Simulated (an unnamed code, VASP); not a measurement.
# B2Ru: VASP beside the unnamed code, part 2 of 2

One calculation is typed for both programs; each brings its own data sets. How far apart do they land? The structure shown comes from an earlier run, which isn't shown and may have moved the atoms alone.

VASP 6.6.1 and the unnamed code.

So far: The starting structure; the unnamed code: elastic constants, PBEsol.

**3. VASP: elastic constants, PBEsol**

Level of this step: PBEsol; plane waves and PAW (B, Ru_pv) (VASP).

The same cell, functional, mesh and smearing now go to VASP, with its own data sets.

Lines of VASP's logs that name or quote its potential files are left out.

The input, INCAR:

```
SYSTEM = B2Ru
PREC = Accurate
ENCUT = 500
EDIFF = 1E-08
NELM = 120
ISMEAR = 0
SIGMA = 0.1
LREAL = .FALSE.
ALGO = Normal
GGA = PS
NBANDS = 26
LASPH = .TRUE.
LORBIT = 11
LWAVE = .FALSE.
LCHARG = .FALSE.
ISIF = 3
IBRION = 6
NFREE = 2
POTIM = 0.015
NSW = 1
GGA_COMPAT = .FALSE.
KPAR = 2
```

The input, POSCAR:

```
B2Ru
1.0
    2.8506924380      0.0000000000      0.0000000000
    0.0000000000      4.6242633364      0.0000000000
    0.0000000000      0.0000000000      4.0241250100
B Ru
4 2
Direct
    0.0000000000      0.8040298160      0.3624902078
    0.0000000000      0.1959701840      0.3624902078
    0.5000000000      0.3040298160      0.6375097922
    0.5000000000      0.6959701840      0.6375097922
    0.0000000000      0.0000000000      0.8485226644
    0.5000000000      0.5000000000      0.1514773356
```

The input, KPOINTS:

```
Automatic mesh
0
Gamma
10 6 8
0 0 0
```

PAW data sets: B and Ru_pv (PBE family, release 64).

The run is started by

```sh
$ mpirun -np 2 vasp_std
```

Numbers of over 12 decimals in the logs are rounded to 6 here.

Log:

```text
[banner, memory and clock lines left out]
running    2 mpi-ranks, on    1 nodes
 distrk:  each k-point on    1 cores,    2 groups
 distr:  one band on    1 cores,    1 groups

 POSCAR found type information on POSCAR B Ru
 POSCAR found :  2 types and       6 ions
|                                                                             |
|               ----> ADVICE to this user running VASP <----                  |
|                                                                             |
|     You enforced a specific xc type in the INCAR file but a different       |
|     [... a line on the potential file left out ...]
|     I HOPE YOU KNOW WHAT YOU ARE DOING!                                     |
|                                                                             |

 LDA part: xc-table for (Slater+PW92), standard interpolation
 POSCAR, INCAR and KPOINTS ok, starting setup
 FFT: planning ... GRIDC
 FFT: planning ... GRID_SOFT
 FFT: planning ... GRID
 WAVECAR not read
 entering main loop
       N       E                     dE             d eps       ncg     rms          rms(c)
DAV:   1     0.332373298718E+03    0.33237E+03   -0.21808E+04  6248   0.153E+03
DAV:   2    -0.413396715597E+02   -0.37371E+03   -0.36598E+03  6548   0.438E+02
DAV:   3    -0.565935196454E+02   -0.15254E+02   -0.15039E+02  7694   0.823E+01
DAV:   4    -0.567953905100E+02   -0.20187E+00   -0.20140E+00  7444   0.905E+00
DAV:   5    -0.567982582278E+02   -0.28677E-02   -0.28666E-02  7786   0.108E+00    0.386E+01
DAV:   6    -0.521411582398E+02    0.46571E+01   -0.50494E+01  6844   0.541E+01    0.912E+00
DAV:   7    -0.505282110442E+02    0.16129E+01   -0.13607E+01  6686   0.286E+01    0.728E+00
DAV:   8    -0.504238182129E+02    0.10439E+00   -0.44314E-01  7026   0.499E+00    0.189E+00
DAV:   9    -0.504185332362E+02    0.52850E-02   -0.31411E-02  7242   0.112E+00    0.234E-01
DAV:  10    -0.504179373172E+02    0.59592E-03   -0.39442E-03  7218   0.488E-01    0.831E-02
DAV:  11    -0.504179206723E+02    0.16645E-04   -0.27669E-04  6940   0.129E-01    0.195E-02
DAV:  12    -0.504179210114E+02   -0.33917E-06   -0.13470E-05  7778   0.271E-02    0.117E-02
DAV:  13    -0.504179196778E+02    0.13336E-05   -0.41211E-06  7142   0.158E-02    0.114E-03
DAV:  14    -0.504179197152E+02   -0.37422E-07   -0.22306E-07  7124   0.335E-03    0.137E-03
DAV:  15    -0.504179197067E+02    0.85720E-08   -0.40002E-08  6080   0.154E-03
   1 F= -.50417920E+02 E0= -.50414382E+02  d E =-.707475E-02
[... from here on, the cycles between the ionic steps are left out ...]
   2 F= -.50400061E+02 E0= -.50396486E+02  d E =-.715027E-02
  18 F= -.50415939E+02 E0= -.50412392E+02  d E =-.709477E-02
  19 F= -.50416240E+02 E0= -.50412715E+02  d E =-.705116E-02
  20 F= -.50416788E+02 E0= -.50413269E+02  d E =-.703936E-02
  21 F= -.50416788E+02 E0= -.50413269E+02  d E =-.703932E-02
  22 F= -.50416047E+02 E0= -.50412575E+02  d E =-.694542E-02
  23 F= -.50416047E+02 E0= -.50412575E+02  d E =-.694542E-02
  24 F= -.50415111E+02 E0= -.50411447E+02  d E =-.732751E-02
 Finite differences progress:
  Degree of freedom:  12/ 12
  Displacement:        1/  2
  Total:              23/ 24
 bond charge predicted
       N       E                     dE             d eps       ncg     rms          rms(c)
DAV:   1    -0.503837299249E+02    0.31381E-01   -0.65940E+00  7558   0.350E+01    0.529E-01
DAV:   2    -0.504152262333E+02   -0.31496E-01   -0.33249E-01  6436   0.456E+00    0.284E-01
DAV:   3    -0.504147244611E+02    0.50177E-03   -0.10409E-02  7464   0.100E+00    0.201E-01
DAV:   4    -0.504144090322E+02    0.31543E-03   -0.14910E-03  7282   0.395E-01    0.987E-02
DAV:   5    -0.504143455096E+02    0.63523E-04   -0.31728E-04  6948   0.174E-01    0.258E-02
DAV:   6    -0.504143439721E+02    0.15375E-05   -0.43576E-05  6950   0.530E-02    0.165E-02
DAV:   7    -0.504143430403E+02    0.93179E-06   -0.36678E-06  7324   0.153E-02    0.498E-03
DAV:   8    -0.504143429430E+02    0.97305E-07   -0.44474E-07  7602   0.587E-03    0.135E-03
DAV:   9    -0.504143429424E+02    0.60118E-09   -0.50245E-08  6506   0.188E-03
  25 F= -.50414343E+02 E0= -.50410939E+02  d E =-.680754E-02
 Finite differences progress:
  Degree of freedom:  12/ 12
  Displacement:        2/  2
  Total:              24/ 24
```

Parts of OUTCAR (step 3):

```text
ion  position               nearest neighbor table
   1  0.000  0.804  0.362-   2 1.81   4 1.87   4 1.87   5 2.16   6 2.17   6 2.17   5 2.26
   2  0.000  0.196  0.362-   1 1.81   3 1.87   3 1.87   5 2.16   6 2.17   6 2.17   5 2.26
   3  0.500  0.304  0.638-   4 1.81   2 1.87   2 1.87   6 2.16   5 2.17   5 2.17   6 2.26
   4  0.500  0.696  0.638-   3 1.81   1 1.87   1 1.87   6 2.16   5 2.17   5 2.17   6 2.26
   5  0.000  0.000  0.849-   1 2.16   2 2.16   3 2.17   4 2.17   3 2.17   4 2.17   1 2.26   2 2.26
                             6 2.98   6 2.98   6 2.98   6 2.98
   6  0.500  0.500  0.151-   3 2.16   4 2.16   1 2.17   2 2.17   1 2.17   2 2.17   3 2.26   4 2.26
                             5 2.98   5 2.98   5 2.98   5 2.98

  LATTYP: Found a simple orthorhombic cell.
 ALAT       =     2.8506924380
 B/A-ratio  =     1.4116307169
 C/A-ratio  =     1.6221544193

 Subroutine GETGRP returns: Found  8 space group operations
 (whereof  4 operations were pure point group operations)

The static configuration has the point symmetry C_2v.
 The point group associated with its full space group is D_2h.

 Found    120 irreducible k-points:

   k-points           NKPTS =    120   k-points in BZ     NKDIM =    120   number of bands    NBANDS=     26

   dimension x,y,z NGX =    24 NGY =   36 NGZ =   30
   dimension x,y,z NGXF=    48 NGYF=   72 NGZF=   60

   ENCUT  =  500.0 eV  36.75 Ry    6.06 a.u.   5.20  8.43  7.34*2*pi/ulx,y,z

   NELECT =      40.0000    total number of electrons

 k-points in reciprocal lattice and weights: Automatic mesh
   0.00000000  0.00000000  0.00000000       0.002
   0.10000000  0.00000000  0.00000000       0.004
   0.20000000  0.00000000  0.00000000       0.004
   0.30000000  0.00000000  0.00000000       0.004
   0.40000000  0.00000000  0.00000000       0.004
   0.50000000  0.00000000  0.00000000       0.002
   0.00000000  0.16666667  0.00000000       0.004
   0.10000000  0.16666667  0.00000000       0.008
   0.20000000  0.16666667  0.00000000       0.008
[...]
--------------------------------------------------------------------------------

 Eigenvectors and eigenvalues of the dynamical matrix
 ----------------------------------------------------

   1 f  =   25.244003 THz   158.612751 2PiTHz  842.049316 cm-1   104.400762 meV
             X         Y         Z           dx          dy          dz
      0.000000  3.718046  1.458706     0.000000    0.473110    0.146818
      0.000000  0.906218  1.458706     0.000000   -0.473110    0.146818
      1.425346  1.405914  2.565419     0.000000   -0.473110    0.146818
      1.425346  3.218349  2.565419     0.000000    0.473110    0.146818
      0.000000  0.000000  3.414561    -0.000000   -0.000000   -0.096032
      1.425346  2.312132  0.609564    -0.000000   -0.000000   -0.096032

   2 f  =   21.183162 THz   133.097731 2PiTHz  706.594217 cm-1    87.606478 meV
             X         Y         Z           dx          dy          dz
      0.000000  3.718046  1.458706     0.000000    0.265469    0.421888
      0.000000  0.906218  1.458706     0.000000   -0.265469    0.421888
      1.425346  1.405914  2.565419     0.000000    0.265469   -0.421888
      1.425346  3.218349  2.565419     0.000000   -0.265469   -0.421888
      0.000000  0.000000  3.414561    -0.000000    0.000000   -0.055438
      1.425346  2.312132  0.609564    -0.000000    0.000000    0.055438

   3 f  =   20.991847 THz   131.895667 2PiTHz  700.212657 cm-1    86.815266 meV
             X         Y         Z           dx          dy          dz
      0.000000  3.718046  1.458706    -0.000000    0.109473    0.487295
      0.000000  0.906218  1.458706     0.000000    0.109473   -0.487295
      1.425346  1.405914  2.565419    -0.000000   -0.109473    0.487295
      1.425346  3.218349  2.565419     0.000000   -0.109473   -0.487295
      0.000000  0.000000  3.414561    -0.000000   -0.033452   -0.000000
      1.425346  2.312132  0.609564    -0.000000    0.033452    0.000000

   4 f  =   20.110681 THz   126.359133 2PiTHz  670.820097 cm-1    83.171054 meV
             X         Y         Z           dx          dy          dz
      0.000000  3.718046  1.458706    -0.498539    0.000000   -0.000000
      0.000000  0.906218  1.458706    -0.498539   -0.000000   -0.000000
      1.425346  1.405914  2.565419     0.498539    0.000000    0.000000
      1.425346  3.218349  2.565419     0.498539   -0.000000    0.000000
      0.000000  0.000000  3.414561    -0.054022    0.000000    0.000000
      1.425346  2.312132  0.609564     0.054022    0.000000   -0.000000

   5 f  =   20.094499 THz   126.257459 2PiTHz  670.280327 cm-1    83.104132 meV
             X         Y         Z           dx          dy          dz
      0.000000  3.718046  1.458706     0.000000    0.421983   -0.259089
      0.000000  0.906218  1.458706     0.000000   -0.421983   -0.259089
      1.425346  1.405914  2.565419    -0.000000    0.421983    0.259089
      1.425346  3.218349  2.565419    -0.000000   -0.421983    0.259089
      0.000000  0.000000  3.414561    -0.000000   -0.000000    0.098012
      1.425346  2.312132  0.609564    -0.000000   -0.000000   -0.098012

   6 f  =   19.697849 THz   123.765235 2PiTHz  657.049518 cm-1    81.463721 meV
             X         Y         Z           dx          dy          dz
      0.000000  3.718046  1.458706     0.000000   -0.222691   -0.435653
      0.000000  0.906218  1.458706     0.000000   -0.222691    0.435653
      1.425346  1.405914  2.565419    -0.000000   -0.222691    0.435653
      1.425346  3.218349  2.565419    -0.000000   -0.222691   -0.435653
      0.000000  0.000000  3.414561     0.000000    0.145706    0.000000
      1.425346  2.312132  0.609564    -0.000000    0.145706   -0.000000

   7 f  =   19.218867 THz   120.755701 2PiTHz  641.072391 cm-1    79.482811 meV
             X         Y         Z           dx          dy          dz
      0.000000  3.718046  1.458706     0.500000   -0.000000    0.000000
      0.000000  0.906218  1.458706    -0.500000   -0.000000   -0.000000
      1.425346  1.405914  2.565419     0.500000   -0.000000    0.000000
      1.425346  3.218349  2.565419    -0.500000   -0.000000   -0.000000
      0.000000  0.000000  3.414561    -0.000000    0.000000   -0.000000
      1.425346  2.312132  0.609564     0.000000    0.000000   -0.000000

   8 f  =   17.297177 THz   108.681366 2PiTHz  576.971704 cm-1    71.535342 meV
             X         Y         Z           dx          dy          dz
      0.000000  3.718046  1.458706    -0.000000   -0.161761    0.429416
      0.000000  0.906218  1.458706    -0.000000    0.161761    0.429416
      1.425346  1.405914  2.565419    -0.000000    0.161761    0.429416
      1.425346  3.218349  2.565419    -0.000000   -0.161761    0.429416
      0.000000  0.000000  3.414561     0.000000    0.000000   -0.280841
      1.425346  2.312132  0.609564     0.000000   -0.000000   -0.280841

   9 f  =   16.638015 THz   104.539731 2PiTHz  554.984441 cm-1    68.809270 meV
             X         Y         Z           dx          dy          dz
      0.000000  3.718046  1.458706     0.000000   -0.484299    0.105617
      0.000000  0.906218  1.458706     0.000000   -0.484299   -0.105617
      1.425346  1.405914  2.565419     0.000000    0.484299    0.105617
      1.425346  3.218349  2.565419     0.000000    0.484299   -0.105617
      0.000000  0.000000  3.414561    -0.000000   -0.092733   -0.000000
      1.425346  2.312132  0.609564    -0.000000    0.092733   -0.000000

  10 f  =   13.688122 THz    86.005010 2PiTHz  456.586617 cm-1    56.609500 meV
             X         Y         Z           dx          dy          dz
      0.000000  3.718046  1.458706     0.500000    0.000000   -0.000000
      0.000000  0.906218  1.458706    -0.500000    0.000000    0.000000
      1.425346  1.405914  2.565419    -0.500000    0.000000    0.000000
      1.425346  3.218349  2.565419     0.500000    0.000000   -0.000000
      0.000000  0.000000  3.414561     0.000000   -0.000000    0.000000
      1.425346  2.312132  0.609564    -0.000000   -0.000000    0.000000

  11 f  =   13.206282 THz    82.977519 2PiTHz  440.514162 cm-1    54.616771 meV
             X         Y         Z           dx          dy          dz
      0.000000  3.718046  1.458706    -0.453790    0.000000   -0.000000
      0.000000  0.906218  1.458706    -0.453790    0.000000    0.000000
      1.425346  1.405914  2.565419    -0.453790    0.000000    0.000000
      1.425346  3.218349  2.565419    -0.453790    0.000000   -0.000000
      0.000000  0.000000  3.414561     0.296898   -0.000000    0.000000
      1.425346  2.312132  0.609564     0.296898   -0.000000    0.000000

  12 f  =   12.909038 THz    81.109880 2PiTHz  430.599171 cm-1    53.387469 meV
             X         Y         Z           dx          dy          dz
      0.000000  3.718046  1.458706    -0.000000    0.395353   -0.245370
      0.000000  0.906218  1.458706     0.000000    0.395353    0.245370
      1.425346  1.405914  2.565419     0.000000    0.395353    0.245370
      1.425346  3.218349  2.565419    -0.000000    0.395353   -0.245370
      0.000000  0.000000  3.414561    -0.000000   -0.258803    0.000000
      1.425346  2.312132  0.609564    -0.000000   -0.258803   -0.000000

  13 f  =    8.334280 THz    52.365826 2PiTHz  278.001658 cm-1    34.467797 meV
             X         Y         Z           dx          dy          dz
      0.000000  3.718046  1.458706     0.000000    0.038165   -0.069880
      0.000000  0.906218  1.458706     0.000000   -0.038165   -0.069880
      1.425346  1.405914  2.565419     0.000000    0.038165    0.069880
      1.425346  3.218349  2.565419     0.000000   -0.038165    0.069880
      0.000000  0.000000  3.414561     0.000000    0.000000   -0.698083
      1.425346  2.312132  0.609564    -0.000000   -0.000000    0.698083
    [... 43 further lines ...]
      0.000000  0.000000  3.414561     0.000000    0.641709    0.000000
      1.425346  2.312132  0.609564     0.000000    0.641709    0.000000

 ELASTIC MODULI CONTR FROM IONIC RELAXATION (kBar)
 Direction    XX          YY          ZZ          XY          YZ          ZX
 --------------------------------------------------------------------------------
 XX        -545.5718    244.9236    154.8924     -0.0000     -0.0000     -0.0000
 YY         244.9236   -293.5984   -345.7350     -0.0000      0.0000      0.0000
 ZZ         154.8924   -345.7350   -596.8620     -0.0000      0.0000      0.0000
 XY          -0.0000     -0.0000     -0.0000   -285.4977     -0.0000      0.0000
 YZ           0.0000      0.0000      0.0000     -0.0000   -654.3935     -0.0000
 ZX          -0.0000      0.0000      0.0000      0.0000     -0.0000   -847.6037
 --------------------------------------------------------------------------------

 TOTAL ELASTIC MODULI (kBar)
 Direction    XX          YY          ZZ          XY          YZ          ZX
 --------------------------------------------------------------------------------
 XX        4773.8020   2061.5684   1363.1306     -0.0000     -0.0000     -0.0000
 YY        2061.5684   5422.8726   1604.6659     -0.0000      0.0000      0.0000
 ZZ        1363.1306   1604.6659   7428.2940     -0.0000      0.0000      0.0000
 XY          -0.0000     -0.0000     -0.0000   1773.6775     -0.0000      0.0000
 YZ           0.0000      0.0000      0.0000     -0.0000   2193.7244     -0.0000
 ZX          -0.0000      0.0000      0.0000      0.0000     -0.0000    921.9510
 --------------------------------------------------------------------------------

 total charge
# of ion       s       p       d       tot
------------------------------------------
    1        0.685   1.212   0.000   1.897
    2        0.685   1.212   0.000   1.897
    3        0.685   1.212   0.000   1.897
    4        0.685   1.212   0.000   1.897
    5        0.383   6.415   6.144  12.942
    6        0.383   6.415   6.144  12.942
--------------------------------------------------
tot          3.506  17.679  12.288  33.472
```

CONTCAR:

```
B2Ru
   1.00000000000000
     2.8506924379999998    0.0000000000000000    0.0000000000000000
     0.0000000000000000    4.6242633364000003    0.0000000000000000
     0.0000000000000000    0.0000000000000000    4.0241250099999997
  B               Ru
     4     2
Direct
     0.0000000000000000    0.8040298160000034    0.3624902078000005
     0.0000000000000000    0.1959701839999966    0.3624902078000005
     0.5000000000000000    0.3040298160000034    0.6375097921999995
     0.5000000000000000    0.6959701839999966    0.6375097921999995
     0.0000000000000000    0.0000000000000000    0.8447951460046416
     0.5000000000000000    0.5000000000000000    0.1514773355999992
```

Levels, forces or a CONTCAR printed for this step are those of its last displaced cell, not of the structure at rest.

**4. Comparison**

Known differences besides the potentials themselves: the data sets hold 44 valence electrons in the unnamed code (on its default PAW (the set named soft_2) files) and 40 in VASP; the cutoff is 420 eV in the unnamed code and 500 eV in VASP; the unnamed code makes its cores anew for this functional, VASP keeps those of its PBE data sets; VASP takes each elastic constant from one size of strain, the unnamed code from those that its log lists. Total energies have different zeros and are not compared.

Compared:

| quantity | unnamed code | VASP | difference |
| --- | --- | --- | --- |
| C11 (GPa) | 474.3 | 477.4 | -0.64 % |
| C22 (GPa) | 540.1 | 542.3 | -0.40 % |
| C33 (GPa) | 740.6 | 742.8 | -0.30 % |
| C12 (GPa) | 205.7 | 206.2 | -0.24 % |
| C13 (GPa) | 136.7 | 136.3 | +0.27 % |
| C23 (GPa) | 159.2 | 160.5 | -0.80 % |
| C44 (GPa) | 220.0 | 219.4 | +0.29 % |
| C55 (GPa) | 92.8 | 92.2 | +0.60 % |
| C66 (GPa) | 177.0 | 177.4 | -0.23 % |

**5. What came out**

```
difference in C23 (elastic constants, PBEsol) : -0.80 %
```

In words: The difference in C23 is -0.80 % (elastic constants, PBEsol), within the 5 % picked in this series as the mark of a large difference. The data sets hold unlike numbers of valence electrons (44 in the unnamed code and 40 in VASP), so part of the differences may come from the potentials. Such differences can come from data sets, numerical settings and the points named under the comparisons, not from the functional's error against experiment.

[Lines on the potential files, build, host, timing and source positions are cut from VASP's logs without a mark.]

[Logs are printed without paths, hosts, clocks, repeated set-up lines and the standing remarks that a program may print on its own settings, such as how far it seeks lower states.]

[Hosts, paths, dates, database ids (printed as entryN), source tags and the programs' standing remarks are cut or masked in the printed files.]

[VASP runs that did not converge can be left out without a line of their own.]
